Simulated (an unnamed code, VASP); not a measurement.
# BaSrZr2O6: VASP beside the unnamed code

Aim: how closely do two programs agree when they are given the same cell, functional and k mesh? The cell is taken from a series of runs on this material, whose earlier steps may have relaxed, scaled, displaced or heated it; both programs get it as it stands.

Main program and level: unnamed code; plane waves, with VASP 6.6.1 beside it; HSE06.

## 1. Starting point

It takes space group Cmmm (No. 65, orthorhombic). The conventional cell has a = 8.434 Å, b = 8.467 Å, c = 4.101 Å, α = 90.00°, β = 90.00°, γ = 90.00°. Ba has 12 O at 2.80 to 3.14 Å nearest. Nearest to Sr lie 12 O at 2.76 to 3.10 Å. Nearest to Zr lie 6 O at 2.05 to 2.13 Å. Nearest to O lie 2 Zr at 2.05 Å and 2 Ba at 2.99 Å and 2 Sr at 2.99 Å. Nearest to O lie 2 Zr at 2.13 Å and 2 Sr at 2.76 Å and 2 Ba at 3.14 Å. O has 2 Zr at 2.12 Å and 2 Ba at 2.80 Å and 2 Sr at 3.10 Å nearest. Farther neighbours and most contacts between anions are not listed.

## 2. VASP: single point, HSE06

With cell and atoms fixed, the geometry can't cause a difference; cores, projectors, grids and the points listed under the comparison can.

Lines of VASP's logs that name or quote its potential files are left out.

The run reads the wave functions of an earlier VASP run, which isn't shown here.

INCAR reads:

```
SYSTEM = BaSrZr2O6
PREC = Accurate
ENCUT = 520
EDIFF = 1E-06
NELM = 100
ISMEAR = 0
SIGMA = 0.01
LREAL = .FALSE.
ALGO = Normal
LHFCALC = .TRUE.
AEXX = 0.25
GGA = PE
HFSCREEN = 0.208
LASPH = .TRUE.
NBANDS = 50
PRECFOCK = Fast
LORBIT = 11
LWAVE = .FALSE.
LCHARG = .FALSE.
KPAR = 2
NCORE = 4
ISIF = 2
```

POSCAR reads:

```
BaSrZr2O6
1.0
    4.2167664700     -4.2334878000      0.0000000000
    4.2167664700      4.2334878000      0.0000000000
    0.0000000000      0.0000000000      4.1010705175
Ba Sr Zr O
1 1 2 6
Direct
    0.0000000000      0.0000000000      0.5000000000
    0.5000000000      0.5000000000      0.5000000000
    0.5000000000      0.0000000000      0.0000000000
    0.0000000000      0.5000000000      0.0000000000
    0.5000000000      0.0000000000      0.5000000000
    0.0000000000      0.5000000000      0.5000000000
    0.2812463572      0.2812463572      0.0000000000
    0.7187536428      0.7187536428      0.0000000000
    0.2251318789      0.7748681211      0.0000000000
    0.7748681211      0.2251318789      0.0000000000
```

KPOINTS reads:

```
Automatic mesh
0
Gamma
2 2 4
0 0 0
```

Potentials, in the order of the species: Ba_sv, Sr_sv, Zr_sv and O (PBE family, release 64).

Run with:

```console
mpirun -np 8 vasp_std
```

Numbers of over 12 decimals in the logs are rounded to 6 here.

Output:

```text
[banner, memory and clock lines left out]
running    8 mpi-ranks, on    1 nodes
 distrk:  each k-point on    4 cores,    2 groups
 distr:  one band on    4 cores,    1 groups

 POSCAR found type information on POSCAR BaSrZrO
 POSCAR found :  4 types and      10 ions
 LDA part: xc-table for (Slater+PW92), standard interpolation
 found WAVECAR, reading the header
 POSCAR, INCAR and KPOINTS ok, starting setup
 FFT: planning ... GRIDC
 FFT: planning ... GRID_SOFT
 FFT: planning ... GRID
 reading WAVECAR
 the WAVECAR file was read successfully
 initial charge from wavefunction
 entering main loop
       N       E                     dE             d eps       ncg     rms          rms(c)
DAV:   1    -0.991858158786E+02   -0.99186E+02   -0.22091E+00   996   0.912E+00    0.431E+00
DAV:   2    -0.991646607922E+02    0.21155E-01   -0.17419E-01  1084   0.245E+00    0.280E+00
DAV:   3    -0.991488288393E+02    0.15832E-01   -0.54576E-02   982   0.123E+00    0.141E+00
DAV:   4    -0.991478809952E+02    0.94784E-03   -0.89619E-03  1300   0.418E-01    0.741E-01
DAV:   5    -0.991469087564E+02    0.97224E-03   -0.21546E-03  1148   0.222E-01    0.390E-01
DAV:   6    -0.991467555962E+02    0.15316E-03   -0.34568E-04  1180   0.969E-02    0.218E-01
DAV:   7    -0.991466859036E+02    0.69693E-04   -0.50042E-05  1220   0.418E-02    0.123E-01
DAV:   8    -0.991466699527E+02    0.15951E-04   -0.28224E-05  1128   0.266E-02    0.693E-02
DAV:   9    -0.991466665678E+02    0.33848E-05   -0.65416E-06  1130   0.152E-02    0.398E-02
DAV:  10    -0.991466660830E+02    0.48477E-06   -0.17769E-06   674   0.903E-03
   1 F= -.99146666E+02 E0= -.99146666E+02  d E =-.153359E-40
```

OUTCAR, selected parts (step 2):

```text
ion  position               nearest neighbor table
   1  0.000  0.000  0.500-   9 2.80  10 2.80   9 2.80  10 2.80   5 2.99   6 2.99   6 2.99   5 2.99
                             7 3.14   8 3.14   7 3.14   8 3.14   3 3.62   4 3.62   4 3.62   3 3.62
   2  0.500  0.500  0.500-   7 2.76   8 2.76   7 2.76   8 2.76   5 2.99   6 2.99   5 2.99   6 2.99
                             9 3.10  10 3.10   9 3.10  10 3.10   3 3.62   4 3.62   3 3.62   3 3.62
   3  0.500  0.000  0.000-   5 2.05   5 2.05  10 2.12   9 2.12   8 2.13   7 2.13   1 3.62   1 3.62
                             2 3.62   2 3.62   2 3.62   2 3.62   1 3.62   1 3.62
   4  0.000  0.500  0.000-   6 2.05   6 2.05  10 2.12   9 2.12   8 2.13   7 2.13   1 3.62   1 3.62
                             2 3.62   2 3.62   1 3.62   1 3.62   2 3.62   2 3.62
   5  0.500  0.000  0.500-   3 2.05   3 2.05   1 2.99   2 2.99   2 2.99   1 2.99
   6  0.000  0.500  0.500-   4 2.05   4 2.05   1 2.99   2 2.99   1 2.99   2 2.99
   7  0.281  0.281  0.000-   3 2.13   4 2.13   2 2.76   2 2.76   1 3.14   1 3.14
   8  0.719  0.719  0.000-   3 2.13   4 2.13   2 2.76   2 2.76   1 3.14   1 3.14
   9  0.225  0.775  0.000-   3 2.12   4 2.12   1 2.80   1 2.80   2 3.10   2 3.10
  10  0.775  0.225  0.000-   3 2.12   4 2.12   1 2.80   1 2.80   2 3.10   2 3.10

  LATTYP: Found a base centered orthorhombic cell.
 ALAT       =     8.4335329400
 B/A-ratio  =     1.0039654389
 C/A-ratio  =     0.4862814371

 Subroutine GETGRP returns: Found  8 space group operations
 (whereof  8 operations were pure point group operations)

The static configuration has the point symmetry D_2h.

 Found      9 irreducible k-points:

   k-points           NKPTS =      9   k-points in BZ     NKDIM =     16   number of bands    NBANDS=     50

   dimension x,y,z NGX =    48 NGY =   48 NGZ =   32
   dimension x,y,z NGXF=    96 NGYF=   96 NGZF=   64

   ENCUT  =  520.0 eV  38.22 Ry    6.18 a.u.  11.11 11.11  7.63*2*pi/ulx,y,z

   NELECT =      80.0000    total number of electrons

 k-points in reciprocal lattice and weights: Automatic mesh
   0.00000000  0.00000000  0.00000000       0.062
   0.50000000  0.00000000  0.00000000       0.125
   0.50000000  0.50000000  0.00000000       0.062
   0.00000000  0.00000000  0.25000000       0.125
   0.50000000  0.00000000  0.25000000       0.250
   0.50000000  0.50000000  0.25000000       0.125
   0.00000000  0.00000000  0.50000000       0.062
   0.50000000  0.00000000  0.50000000       0.125
   0.50000000  0.50000000  0.50000000       0.062

  exchange ACFDT corr.  =         0.00000000  see jH, gK, PRB 81, 115126

 average (electrostatic) potential at core
       1 -30.1581       2 -31.3261       3 -73.6769       4 -73.6769       5 -63.3057
       6 -63.3057       7 -63.1459       8 -63.1459       9 -63.1329      10 -63.1329

 E-fermi :   2.7463

 k-point     1 :       0.0000    0.0000    0.0000
  band No.  band energies     occupation
    ...
     36       1.7229      2.00000
     37       2.2587      2.00000
     38       2.3086      2.00000
     39       2.3128      2.00000
     40       2.3277      2.00000
     41       7.3416      0.00000
     42       7.3811      0.00000
     43       7.4020      0.00000
     44       9.1227      0.00000
     45       9.1749      0.00000
    ...

 k-point     2 :       0.5000    0.0000    0.0000
  band No.  band energies     occupation
    ...
     36       1.4578      2.00000
     37       1.9456      2.00000
     38       1.9759      2.00000
     39       2.0193      2.00000
     40       2.1275      2.00000
     41       8.5372      0.00000
     42       8.5765      0.00000
     43       8.7068      0.00000
     44       8.7516      0.00000
     45       8.9611      0.00000
    ...

 k-point     3 :       0.5000    0.5000    0.0000
  band No.  band energies     occupation
    ...
     36       1.0546      2.00000
     37       2.0451      2.00000
     38       2.0486      2.00000
     39       2.0555      2.00000
     40       2.0623      2.00000
     41       7.7750      0.00000
     42       7.8696      0.00000
     43       9.6615      0.00000
     44       9.7495      0.00000
     45       9.7739      0.00000
    ...

  Total       -4.3882711     -3.6579419      3.6907037      0.0000000      0.0000000      0.0000000
  in kB      -48.0174325    -40.0260096     40.3844956      0.0000000      0.0000000      0.0000000
  external PRESSURE =     -15.8863155 kB  Pullay stress =       0.0000000 kB

  energy-cutoff  :      520.00
  volume of cell :      146.42
      direct lattice vectors                 reciprocal lattice vectors
     4.216766470 -4.233487800  0.000000000     0.118574269 -0.118105927  0.000000000
     4.216766470  4.233487800  0.000000000     0.118574269  0.118105927  0.000000000
     0.000000000  0.000000000  4.101070518     0.000000000  0.000000000  0.243838772

 POSITION                                       TOTAL-FORCE (eV/Angst)
 -----------------------------------------------------------------------------------
      0.00000      0.00000      2.05054         0.000000      0.000000      0.000000
      4.21677      0.00000      2.05054        -0.000000      0.000000      0.000000
      2.10838     -2.11674      0.00000         0.000000     -0.000000      0.000000
      2.10838      2.11674      0.00000         0.000000     -0.000000      0.000000
      2.10838     -2.11674      2.05054         0.000000      0.000000      0.000000
      2.10838      2.11674      2.05054         0.000000      0.000000      0.000000
      2.37190      0.00000      0.00000        -0.056399      0.000000      0.000000
      6.06163      0.00000      0.00000         0.056399      0.000000      0.000000
      4.21677      2.32730      0.00000         0.000000     -0.083697     -0.000000
      4.21677     -2.32730      0.00000         0.000000      0.083697      0.000000
 -----------------------------------------------------------------------------------
    total drift:                               -0.000001     -0.000001     -0.000000

  FREE ENERGIE OF THE ION-ELECTRON SYSTEM (eV)
  ---------------------------------------------------
  free  energy   TOTEN  =       -99.1466660830 eV

  energy  without entropy=      -99.1466660830  energy(sigma->0) =      -99.14666608

 total charge
# of ion       s       p       d       tot
------------------------------------------
    1        2.000   5.643   0.246   7.889
    2        1.992   5.822   0.132   7.946
    3        2.195   6.091   1.313   9.598
    4        2.195   6.091   1.313   9.598
    5        1.568   3.537   0.000   5.105
    6        1.568   3.537   0.000   5.105
    7        1.560   3.506   0.000   5.066
    8        1.560   3.506   0.000   5.066
    9        1.563   3.514   0.000   5.077
   10        1.563   3.514   0.000   5.077
--------------------------------------------------
tot         17.764  44.760   3.004  65.527

[... 3 further parts left out ...]
```

The k-mesh is coarse for exact exchange; levels may shift by about 0.1 eV on a finer one. Harder data sets than Ba_sv exist (the GW ones), and pressures, volumes and forces can shift noticeably with them.

(Continued in part 2 of 2.)

[Lines on the potential files, build, host, timing and source positions are cut from VASP's logs without a mark.]

[Logs are printed without paths, hosts, clocks, repeated set-up lines and the standing remarks that a program may print on its own settings, such as how far it seeks lower states.]

[Hosts, paths, dates, database ids (printed as entryN), source tags and the programs' standing remarks are cut or masked in the printed files.]

[VASP runs that did not converge can be left out without a line of their own.]
